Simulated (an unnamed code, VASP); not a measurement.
# K2S in two plane-wave programs, part 2 of 2

One calculation is typed for both programs; each brings its own data sets and cutoff. How far apart do they land?

VASP 6.6.1 and the unnamed code.

So far: The structure; VASP: elastic constants, LDA.

### Step 3. The unnamed code: elastic constants, LDA

Level of this step: the unnamed code beside VASP: Kohn-Sham DFT, plane waves, LDA (unnamed code).

The unnamed code runs on its default PAW (the set named soft_2) files.

The same cell, functional (in two slightly different forms), mesh and smearing now go to the unnamed code, which takes its cutoff from its data sets.

The input, input.yaml:

```yaml
crystal:
  lattice:
    - [0.0, 3.5994272352, 3.5994272352]
    - [3.5994272352, 0.0, 3.5994272352]
    - [3.5994272352, 3.5994272352, 0.0]
  atoms:
    - { symbol: K, position: [0.75, 0.75, 0.75] }
    - { symbol: K, position: [0.25, 0.25, 0.25] }
    - { symbol: S, position: [0.0, 0.0, 0.0] }
hamiltonian:
  xc: lda
  pseudopotentials: { kind: paw }
kpoints:
  mp_grid: { grid: [6, 6, 6] }
scf:
  occupations: { method: gaussian, width: 0.03 }
elastic:
  mode: relaxed_ion
  stencil: two_point
output:
  forces: true
  stress: true
```

Run with:

```sh
$ dft run input.yaml --threads 4 --pin off --max-ram 9216MiB --backend cpu --events-out ev --progress --plain --runs-dir out
```

Numbers of over 12 decimals in the logs are rounded to 6 here.

The program printed:

```text
Engine: dft, aarch64-unknown-linux-gnu
Pseudopotentials: kind: paw
Pseudopotential: K, paw, valence charge 9, recommended cutoff 420 eV (normal), K.paw
Pseudopotential: S, paw, valence charge 6, recommended cutoff 420 eV (normal), S.paw
Functional definition: SPW92
  exchange = slater_x
  correlation = pw_c
Crystal: 3 atoms, lattice volume = 93.267 Å³
Basis set: ecut = 420 eV, 1837 PW (Γ)
Bands: 16, of which v1, the nominal top of the filled ones, is band 12 counted from 1 (11 counted from 0)
Symmetry: 48 space group operations
Space group: Fm-3m (ITA 225), of the structure as read, at distance tolerance 4.5e-5 Å
k-points: 16 of 216
Non-local potential: K, projectors of the file, l = 0: 3, l = 1: 2, l = 2: 2
Non-local potential: S, projectors of the file, l = 0: 2, l = 1: 2, l = 2: 2
PAW form: soft (Blöchl's): semilocal exchange-correlation on the pseudo side does not see the compensation charge
PAW frozen core: K, regenerated for the run's functional, and the local potential with it (the file was generated under x = pbe(κ = 0.804, μ = 0.219515), c = pbe(β = 0.066725))
PAW frozen core: S, regenerated for the run's functional, and the local potential with it (the file was generated under x = pbe(κ = 0.804, μ = 0.219515), c = pbe(β = 0.066725))
PAW one-centre angular grid: K, 110 points (default); XC on 64 Gauss nodes
PAW one-centre angular grid: S, 110 points (default); XC on 64 Gauss nodes
Initial density: superposition of atomic densities (neutral atoms: chi_scale 0, normalization atom), corrected by the library's trained network
Initial wavefunctions: pseudopotential atomic-orbital guess
Functional: x = slater, c = lda
SCF iter   1: F=—  HF=-3865.454157 eV  |F-HF|=—  |Δ(HF+E_count)|=         —  Δρ=5.47e-3  dr2=2.66e-2  ethr=1.77e-3  ⟨swp⟩=6.3  Hψ=1440  notcnv=0
preconditioner: auto → none  [insulator: Δε(μ)=2.204 eV  Ē_g=13.773 eV  σ=0.030 eV  W_gap=1.00  n_scr=14 (ndim 8)  ℏωp=17.2 eV  f_vac=0.125  D(μ)=0.00/eV (n_scr^D=0)  ε∞_Penn≈2.6]
SCF iter   2: F=—  HF=-3865.444952 eV  |F-HF|=—  |Δ(HF+E_count)|=   9.20e-3  Δρ=2.67e-3  dr2=3.24e-3  ethr=1.11e-4  ⟨swp⟩=2.6  Hψ=564  notcnv=0
SCF iter   3: F=—  HF=-3865.443992 eV  |F-HF|=—  |Δ(HF+E_count)|=   9.60e-4  Δρ=1.16e-3  dr2=8.54e-4  ethr=1.35e-5  ⟨swp⟩=2.0  Hψ=320  notcnv=0
SCF iter   4: F=—  HF=-3865.443747 eV  |F-HF|=—  |Δ(HF+E_count)|=   2.45e-4  Δρ=1.48e-4  dr2=1.57e-5  ethr=3.56e-6  ⟨swp⟩=2.0  Hψ=302  notcnv=0
SCF iter   5: F=—  HF=-3865.443744 eV  |F-HF|=—  |Δ(HF+E_count)|=   2.71e-6  Δρ=1.79e-5  dr2=1.73e-7  ethr=6.56e-8  ⟨swp⟩=2.1  Hψ=328  notcnv=0
SCF iter   6: F=—  HF=-3865.443744 eV  |F-HF|=—  |Δ(HF+E_count)|=   1.60e-7  Δρ=2.10e-6  dr2=5.10e-9  ethr=7.23e-10  ⟨swp⟩=2.0  Hψ=439  notcnv=0
SCF iter   7: F=—  HF=-3865.443744 eV  |F-HF|=—  |Δ(HF+E_count)|=   1.03e-9  Δρ=3.03e-7  dr2=3.71e-11  ethr=2.13e-11  ⟨swp⟩=2.1  Hψ=328  notcnv=0
SCF iter   8: F=—  HF=-3865.443744 eV  |F-HF|=—  |Δ(HF+E_count)|=    0.00e0  Δρ=4.64e-8  dr2=2.38e-12  ethr=1.55e-13 (applied; sched 1.00e-12)  ⟨swp⟩=2.2  Hψ=353  notcnv=0
SCF iter   9: F=-3865.443744 eV  HF=-3865.443744 eV  |F-HF|=0.00e0  |Δ(HF+E_count)|=    0.00e0  Δρ=2.38e-9  dr2=1.84e-15  ethr=1.00e-12  ⟨swp⟩=3.0  Hψ=1042  notcnv=0
SCF 1 converged in 9 iterations: F = -3865.443744 eV  dr2 = 1.84e-15
  greatest PAW one-centre occupation: 0.985 electrons in one spin orbital (limit 2), on the K atom at site 1 (counted from 0), in its partial waves of l = 0
Crystal: 3 atoms, lattice volume = 93.081 Å³
Symmetry: 16 space group operations
k-points: 30 of 216
Initial density: handed on by an earlier stage of this run
Initial wavefunctions: those handed on with the density
iter 1 solved again at ethr=4.85e-8 eV; its pass at ethr=3.10e-3 eV (dr2=1.17e-5 eV) is discarded
SCF iter   1: F=—  HF=-3865.443794 eV  |F-HF|=—  |Δ(HF+E_count)|=         —  Δρ=5.16e-5  dr2=3.47e-6  ethr=4.85e-8  ⟨swp⟩=3.3  Hψ=3294  notcnv=0
preconditioner: auto → none  [insulator: Δε(μ)=2.306 eV  Ē_g=13.840 eV  σ=0.030 eV  W_gap=1.00  n_scr=14 (ndim 8)  ℏωp=17.2 eV  f_vac=0.112  D(μ)=0.00/eV (n_scr^D=0)  ε∞_Penn≈2.5]
SCF iter   2: F=—  HF=-3865.443798 eV  |F-HF|=—  |Δ(HF+E_count)|=   3.75e-6  Δρ=2.63e-5  dr2=7.20e-7  ethr=1.44e-8  ⟨swp⟩=2.0  Hψ=599  notcnv=0
SCF iter   3: F=—  HF=-3865.443796 eV  |F-HF|=—  |Δ(HF+E_count)|=   1.83e-6  Δρ=1.21e-5  dr2=1.93e-7  ethr=3.00e-9  ⟨swp⟩=2.0  Hψ=599  notcnv=0
SCF iter   4: F=—  HF=-3865.443796 eV  |F-HF|=—  |Δ(HF+E_count)|=   5.75e-8  Δρ=1.08e-6  dr2=9.47e-10  ethr=8.03e-10  ⟨swp⟩=2.0  Hψ=576  notcnv=0
SCF iter   5: F=—  HF=-3865.443796 eV  |F-HF|=—  |Δ(HF+E_count)|=  5.77e-10  Δρ=3.29e-7  dr2=4.32e-11  ethr=3.95e-12  ⟨swp⟩=2.7  Hψ=813  notcnv=0
SCF iter   6: F=—  HF=-3865.443796 eV  |F-HF|=—  |Δ(HF+E_count)|=  1.55e-11  Δρ=2.33e-8  dr2=4.93e-13  ethr=1.80e-13 (applied; sched 1.00e-12)  ⟨swp⟩=2.3  Hψ=800  notcnv=0
SCF iter   7: F=-3865.443796 eV  HF=-3865.443796 eV  |F-HF|=9.09e-13  |Δ(HF+E_count)|=  1.82e-12  Δρ=3.88e-9  dr2=1.29e-14  ethr=1.00e-12  ⟨swp⟩=4.0  Hψ=1624  notcnv=0
SCF 2 converged in 7 iterations: F = -3865.443796 eV  dr2 = 1.29e-14
Crystal: 3 atoms, lattice volume = 93.454 Å³
iter 1 solved again at ethr=1.28e-12 eV; its pass at ethr=3.10e-3 eV (dr2=3.06e-10 eV) is discarded
[...]
SCF iter   5: F=—  HF=-3865.443729 eV  |F-HF|=—  |Δ(HF+E_count)|=   7.06e-9  Δρ=1.32e-6  dr2=1.05e-9  ethr=1.82e-10  ⟨swp⟩=2.0  Hψ=856  notcnv=0
SCF iter   6: F=—  HF=-3865.443729 eV  |F-HF|=—  |Δ(HF+E_count)|=  3.14e-11  Δρ=5.69e-7  dr2=6.10e-10  ethr=4.39e-12  ⟨swp⟩=3.0  Hψ=1301  notcnv=0
SCF iter   7: F=—  HF=-3865.443729 eV  |F-HF|=—  |Δ(HF+E_count)|=  1.80e-10  Δρ=6.01e-8  dr2=2.51e-12  ethr=2.54e-12  ⟨swp⟩=2.0  Hψ=915  notcnv=0
SCF iter   8: F=-3865.443729 eV  HF=-3865.443729 eV  |F-HF|=4.55e-13  |Δ(HF+E_count)|=  9.09e-13  Δρ=1.31e-8  dr2=8.84e-14  ethr=1.00e-12  ⟨swp⟩=3.0  Hψ=2919  notcnv=0
SCF 4 converged in 8 iterations: F = -3865.443729 eV  dr2 = 8.84e-14
relax step   1: F+E_penalty+E_count = -3865.44372855 eV  Δ(F+E_penalty+E_count) = +0.000e0 eV  max|allowed force component| = 3.690e-3 eV/Å  Δτ_max = 0.0000 Å  (8 SCF iters, accepted)
[...]
relax step   2: F+E_penalty+E_count = -3865.44373308 eV  Δ(F+E_penalty+E_count) = -4.522e-6 eV  max|allowed force component| = 1.453e-3 eV/Å  Δτ_max = 0.0009 Å  (7 SCF iters, accepted)
[...]
relax step   3: F+E_penalty+E_count = -3865.44373390 eV  Δ(F+E_penalty+E_count) = -8.292e-7 eV  max|allowed force component| = 1.182e-7 eV/Å  Δτ_max = 0.0006 Å  (7 SCF iters, accepted)
[...]
relax step   1: F+E_penalty+E_count = -3865.44372855 eV  Δ(F+E_penalty+E_count) = +0.000e0 eV  max|allowed force component| = 3.690e-3 eV/Å  Δτ_max = 0.0000 Å  (8 SCF iters, accepted)
[...]
relax step   2: F+E_penalty+E_count = -3865.44373390 eV  Δ(F+E_penalty+E_count) = -5.351e-6 eV  max|allowed force component| = 2.693e-7 eV/Å  Δτ_max = 0.0015 Å  (7 SCF iters, accepted)
iter 1 solved again at ethr=1.00e-12 eV; its pass at ethr=3.10e-3 eV (dr2=8.29e-14 eV) is discarded
SCF iter   1: F=—  HF=-3865.443734 eV  |F-HF|=—  |Δ(HF+E_count)|=         —  Δρ=1.07e-8  dr2=8.78e-14  ethr=1.00e-12  ⟨swp⟩=1.0  Hψ=4050  notcnv=0
SCF iter   2: F=-3865.443734 eV  HF=-3865.443734 eV  |F-HF|=9.09e-13  |Δ(HF+E_count)|=  9.09e-13  Δρ=3.90e-9  dr2=9.88e-15  ethr=1.00e-12  ⟨swp⟩=4.0  Hψ=2533  notcnv=0
SCF 10 converged in 2 iterations: F = -3865.443734 eV  dr2 = 9.88e-15
SCF converged after 9 iterations
Free energy (F): -3865.443744 eV
Harris-Foulkes:  -3865.443744 eV  (|F-HF|=0.00e0)
Internal energy: -3865.443744 eV  (E = F + TS)
E sigma→0 (E₀):  -3865.443744 eV
Fermi energy:    4.032219 eV
--- Per-component energies (eV) ---
  E_band       = -215.538408
  E_kinetic    = 616.262001
  E_local      = -1325.636097  (includes V_loc(G=0)·N_el)
  E_nonlocal   = 60.418565
  E_hartree    = 458.201199
  E_xc         = -363.338422
  E_vxc        = -416.288073  (∫ρ·V_xc dr)
  E_paw        = -2054.292449  (= ΣΔE_a)
  E_vpaw       = -66.697196  (= ΣTr[D̂ρ^β])
  E_aug_tail   = -0.000005  (compensation charges beyond the density's cutoff)
  E_ewald      = -1257.726733
  E_core_change = 0.668197  (= ΣΔE_core)
  E_smearing   = -0.000000  (= −TS)
  E_closure    = -0.000000  (closes the sum)
  Σ components = -3865.443744   (vs F -3865.443744, Δ=0.00e0)
--- Forces (eV/Å), atoms counted from 1 ---
  atom   1  K     -0.00000000     0.00000000    -0.00000000
  atom   2  K      0.00000000     0.00000000     0.00000000
  atom   3  S     -0.00000000     0.00000000    -0.00000000
  max |Σ_I F_I| component: 2.78e-17 eV/Å
--- Stress (GPa, compression-positive) ---
       -0.083066       0.000000      -0.000000
       -0.000000      -0.083066      -0.000000
        0.000000      -0.000000      -0.083066
  P = ⅓ Tr σ = -0.0831 GPa (-0.831 kbar)
--- Band table (eV; the first three rows and the last of 16) ---
  k-point 0: bands = [... 8 lower, -6.7749, 2.5796, 2.5796, 2.5796, 5.1833, 8.1431, 8.1431, 10.4415]
  k-point 1: bands = [... 8 lower, -6.6921, 2.3908, 2.6254, 2.6254, 5.7863, 8.2061, 8.2061, 9.8228]
  k-point 2: bands = [... 8 lower, -6.5425, 2.2044, 2.7185, 2.7185, 6.8453, 8.4221, 8.4221, 8.8611]
  k-point 15: bands = [... 8 lower, -6.4147, 2.2030, 2.6484, 2.8688, 6.3202, 8.3222, 8.9842, 9.7916]
--- Elastic constants: 2 strain directions × 2 members + reference (group order 48) ---
  dense FFT box of the reference and of every strained cell: 36×36×36
  strains applied: 11, 23; error gains: componentwise 1.00 (the most a stress slope's error grows in a printed constant), spectral 1.73 (1 for all six strains in a standard setting)
  C = ∂σ_k/∂η_j (tension-positive GPa; Voigt order 11 22 33 23 13 12):
        39.313     15.107     15.107     -0.000     -0.000      0.000
        15.107     39.313     15.107     -0.000     -0.000     -0.000
        15.107     15.107     39.313     -0.000     -0.000      0.000
         0.000      0.000     -0.000      9.759     -0.000     -0.000
         0.000     -0.000      0.000      0.000      9.759      0.000
        -0.000      0.000     -0.000     -0.000     -0.000      9.759
  reference stress σ⁰ (GPa):      0.083      0.083      0.083      0.000      0.000      0.000
  C* (energy form; C + prestress term) asymmetry max|C*_kj − C*_jk| = 3.553e-15 GPa — a small one proves nothing (zero by symmetry where the batch's group is 432, −43m or m−3m); a large one is finite-difference/SCF noise where every solve meets its electron count
  moduli (Voigt/Reuss/Hill, GPa): K = 23.18/23.18/23.18   G = 10.70/10.58/10.64   E = 27.68   ν = 0.301
  mechanically stable: yes (min eigenvalue of sym C = 9.76 GPa)
  strain η (Voigt 11):  stress-route row diagonal C_11 = 39.31 GPa, energy-path curvature d²(F+E_count+ΔE)/dδ²/Ω₀ = 39.30 GPa
         δ    σ_11 (GPa)             F (eV)   n_scf  n_hpsi   n_pw
    -2.000e-3       0.0043       -3865.4437959       7    8827   1848   relax 0 steps, max|allowed force component| 5.55e-17 eV/Å
     2.000e-3       0.1616       -3865.4436037       4    6965   1853   relax 0 steps, max|allowed force component| 5.55e-17 eV/Å
  strain η (Voigt 23):  stress-route row diagonal C_44 = 9.76 GPa, energy-path curvature d²(F+E_count+ΔE)/dδ²/Ω₀ = 9.71 GPa
         δ    σ_23 (GPa)             F (eV)   n_scf  n_hpsi   n_pw
    -2.000e-3      -0.0195       -3865.4437339       2    7360   1853   relax 3 steps, max|allowed force component| 1.18e-7 eV/Å
     2.000e-3       0.0195       -3865.4437339       2    7365   1853   relax 2 steps, max|allowed force component| 2.69e-7 eV/Å
```

Elapsed: 5.9 s, on 4 threads of Arm Neoverse V2, shared host; peak memory 0.39 GiB; 22 s of CPU time.

### Step 4. Comparison

Known differences besides the PAW data sets themselves: the two LDA forms differ slightly; the cutoff is 420 eV in the unnamed code and 700 eV in VASP; the unnamed code makes its cores anew for this functional, VASP keeps those of its LDA data sets. Total energies have different zeros and are not compared.

Both answers:

| quantity | unnamed code | VASP | difference |
| --- | --- | --- | --- |
| C11 (GPa) | 39.3 | 39.7 | -0.88 % |
| C22 (GPa) | 39.3 | 39.7 | -0.88 % |
| C33 (GPa) | 39.3 | 39.7 | -0.88 % |
| C12 (GPa) | 15.1 | 15.6 | -3.27 % |
| C13 (GPa) | 15.1 | 15.6 | -3.27 % |
| C23 (GPa) | 15.1 | 15.6 | -3.27 % |
| C44 (GPa) | 9.8 | 9.7 | +0.41 % |
| C55 (GPa) | 9.8 | 9.7 | +0.41 % |
| C66 (GPa) | 9.8 | 9.7 | +0.41 % |

### Step 5. The unnamed code: zone-centre phonons, LDA

Second derivatives magnify differences that forces hide, and they need a tight electronic threshold.

input.yaml, the sections that differ from step 3:

```yaml
kpoints:
  mp_grid: { grid: [10, 10, 10] }
scf:
  occupations: { method: fixed }
phonons:
  method: dfpt
  qpoints: [[0, 0, 0]]
  dielectric: true
  rigid_motions: translations
# crystal, hamiltonian: as in step 3
# elastic: removed
# output: removed
```

The program printed:

```text
[...]
Crystal: 3 atoms, lattice volume = 93.267 Å³
Basis set: ecut = 420 eV, 1837 PW (Γ), exchange–correlation on 72×72×72 points (8 copies of the dense FFT grid, shifted against one another)
Bands: 16, of which v1, the nominal top of the filled ones, is band 12 counted from 1 (11 counted from 0)
Symmetry: 48 space group operations
k-points: 171 of 1000 (irreducible under 4 space group operations, time reversal used)
[...]
ω (cm⁻¹)  modes    IR ((D/Å)²/amu)
        133.04      3             0.0000
        180.25      2             7.3102
        241.47      1             3.6551
--- Phonons (arbitrary-q DFPT): 1 explicit q-point ---
  q = [0, 0, 0] (of the zone-centre solve; hermiticity 9.82e-7, symmetrization 2.66e-8): -0.00 0.00 0.00 133.04 133.04 133.04 180.25 180.25 180.25
  sum rule: each row above includes the acoustic sum rule's correction from the zone centre's row sums; it moved no ω² by more than (1.69 cm⁻¹)²
[key lines of the parts left out:]
SCF converged after 7 iterations
Free energy (F): -3865.443754 eV
Fermi energy:    2.880416 eV
```

Elapsed: 36 s, on 4 threads; peak memory 1.2 GiB; 2.3 min of CPU time.

### Step 6. VASP: zone-centre phonons, LDA

The same cell, functional (in two slightly different forms) and mesh now go to VASP, with its own data sets and cutoff.

The input, INCAR:

```
SYSTEM = K2S
PREC = Accurate
ENCUT = 500
EDIFF = 1E-08
NELM = 100
ISMEAR = 0
SIGMA = 0.03
LREAL = .FALSE.
ALGO = Normal
GGA = CA
NBANDS = 18
LORBIT = 11
LWAVE = .FALSE.
LCHARG = .FALSE.
KPAR = 4
IBRION = 8
LEPSILON = .TRUE.
LPEAD = .TRUE.
ISIF = 2
```

The input, POSCAR:

```
K2S
1.0
    0.0000000000      3.5994272352      3.5994272352
    3.5994272352      0.0000000000      3.5994272352
    3.5994272352      3.5994272352      0.0000000000
K S
2 1
Direct
    0.7500000000      0.7500000000      0.7500000000
    0.2500000000      0.2500000000      0.2500000000
    0.0000000000      0.0000000000      0.0000000000
```

The input, KPOINTS:

```
Automatic mesh
0
Gamma
10 10 10
0 0 0
```

The projector-augmented-wave data sets are K_sv and S (LDA family, release 64).

Run with:

```sh
$ mpirun -np 4 vasp_std
```

The program printed:

```text
[... set-up lines as in an earlier step ...]
 entering main loop
       N       E                     dE             d eps       ncg     rms          rms(c)
DAV:   1     0.159983069015E+03    0.15998E+03   -0.10770E+04  1692   0.113E+03
DAV:   2     0.305235512449E+01   -0.15693E+03   -0.15183E+03  1814   0.336E+02
DAV:   3    -0.113802783187E+02   -0.14433E+02   -0.14380E+02  2990   0.766E+01
DAV:   4    -0.117859032429E+02   -0.40562E+00   -0.40537E+00  2462   0.121E+01
[...]
DAV:  15    -0.104068731114E+02    0.18587E-06   -0.72757E-07  1972   0.283E-03    0.608E-03
DAV:  16    -0.104068731001E+02    0.11388E-07   -0.13623E-07  2544   0.182E-03    0.445E-04
DAV:  17    -0.104068731007E+02   -0.60913E-09   -0.56721E-09  1352   0.392E-04
   1 F= -.10406873E+02 E0= -.10406873E+02  d E =-.188285E-20
 Linear response reoptimize wavefunctions to high precision
DAV:   1    -0.104068731008E+02   -0.17394E-09   -0.17422E-09  1718   0.206E-04
DAV:   2    -0.104068731008E+02    0.40927E-11   -0.86992E-11  1116   0.645E-05
 Linear response to external field (no local field effect), progress :
[...]
RMM:  17    -0.312627347036E+00    0.94061E-08    0.37042E-08 14877   0.106E-04    0.131E-05
 first order change of Fermi-energy   0.63231E-06
 force on displaced ion       1 direction 1 :  -1.983   0.000   0.000
 Born effective charge ion    1 direction 1 :   0.950   0.000   0.000
 Linear response progress:
  Degree of freedom:   2/  2
       N       E                     dE             d eps       ncg     rms          rms(c)
RMM:   1    -0.115210617364E+00   -0.11521E+00   -0.99748E-03  7902   0.131E+00
RMM:   2    -0.111590377422E+00    0.36202E-02   -0.50555E-03  6585   0.325E-01    0.134E-01
RMM:   3    -0.111977437761E+00   -0.38706E-03   -0.50023E-04  6879   0.100E-01    0.731E-02
RMM:   4    -0.112449967941E+00   -0.47253E-03   -0.28148E-04  6575   0.654E-02    0.223E-02
[...]
RMM:  13    -0.112381709177E+00    0.29625E-07   -0.16604E-07  9152   0.806E-05    0.106E-05
RMM:  14    -0.112381721437E+00   -0.12260E-07    0.69553E-08  9349   0.662E-05    0.839E-06
RMM:  15    -0.112381725942E+00   -0.45050E-08   -0.37867E-08  8757   0.600E-05    0.420E-06
 first order change of Fermi-energy   0.87669E-02
 force on displaced ion       3 direction 1 :  -2.779   0.000   0.000
 Born effective charge ion    3 direction 1 :  -1.900   0.000   0.000
 Born effective charges drift removed
 Linear response finished
```

OUTCAR, selected parts (step 6):

```text
  Total       -0.0022684     -0.0022684     -0.0022684      0.0000000      0.0000000      0.0000000
  in kB       -0.0389666     -0.0389666     -0.0389666      0.0000000      0.0000000      0.0000000
  external PRESSURE =      -0.0389666 kB  Pullay stress =       0.0000000 kB

 POSITION                                       TOTAL-FORCE (eV/Angst)
 -----------------------------------------------------------------------------------
      5.39914      5.39914      5.39914        -0.000000      0.000000     -0.000000
      1.79971      1.79971      1.79971         0.000000      0.000000      0.000000
      0.00000      0.00000      0.00000        -0.000000     -0.000000     -0.000000
 -----------------------------------------------------------------------------------
    total drift:                               -0.000000     -0.000000      0.000000

 MACROSCOPIC STATIC DIELECTRIC TENSOR (including local field effects in DFT)
 ------------------------------------------------------
           3.240110    -0.000000     0.000000
          -0.000000     3.240110     0.000000
           0.000000     0.000000     3.240110
 ------------------------------------------------------

 MACROSCOPIC STATIC DIELECTRIC TENSOR IONIC CONTRIBUTION
 ------------------------------------------------------
           2.522563    -0.000000     0.000000
          -0.000000     2.522563     0.000000
           0.000000     0.000000     2.522563
 ------------------------------------------------------

[... 2 further parts left out ...]
```

### Step 7. Side by side

What differs besides the data sets and the points named for the pairs above, as far as they apply: the cutoff is 420 eV in the unnamed code and 500 eV in VASP. Total energies have different zeros and are not compared.

Both answers:

| quantity | unnamed code | VASP | difference |
| --- | --- | --- | --- |
| ε∞ xx | 3.24 | 3.24 | -0.09 % |
| ε∞ yy | 3.24 | 3.24 | -0.09 % |
| ε∞ zz | 3.24 | 3.24 | -0.09 % |
| Born charge of K1 (mean of the diagonal) (e) | 0.95 | 0.95 | 0.00 |
| Born charge of S3 (mean of the diagonal) (e) | -1.90 | -1.90 | 0.00 |
| mode 4 to 6 (cm⁻¹) | 133.0 | 133.9 | -0.68 % |
| mode 7 to 9 (cm⁻¹) | 180.2 | 182.2 | -1.09 % |

### Step 8. Results

```json
{
  "difference in C12 (elastic constants, LDA)": "-3.3 %",
  "difference in mode 7 to 9 (zone-centre phonons, LDA)": "-1.1 %"
}
```

The difference in C12 is -3.3 % (elastic constants, LDA), within the 5 % picked in this series as the mark of a large difference. Differences of this kind measure data sets and numerical settings, not the functional's error against experiment.

[Lines on the potential files, build, host, timing and source positions are cut from VASP's logs without a mark.]

[Logs are printed without paths, hosts, clocks, repeated set-up lines and the standing remarks that a program may print on its own settings, such as how far it seeks lower states.]

[Hosts, paths, dates, database ids (printed as entryN), source tags and the programs' standing remarks are cut or masked in the printed files.]
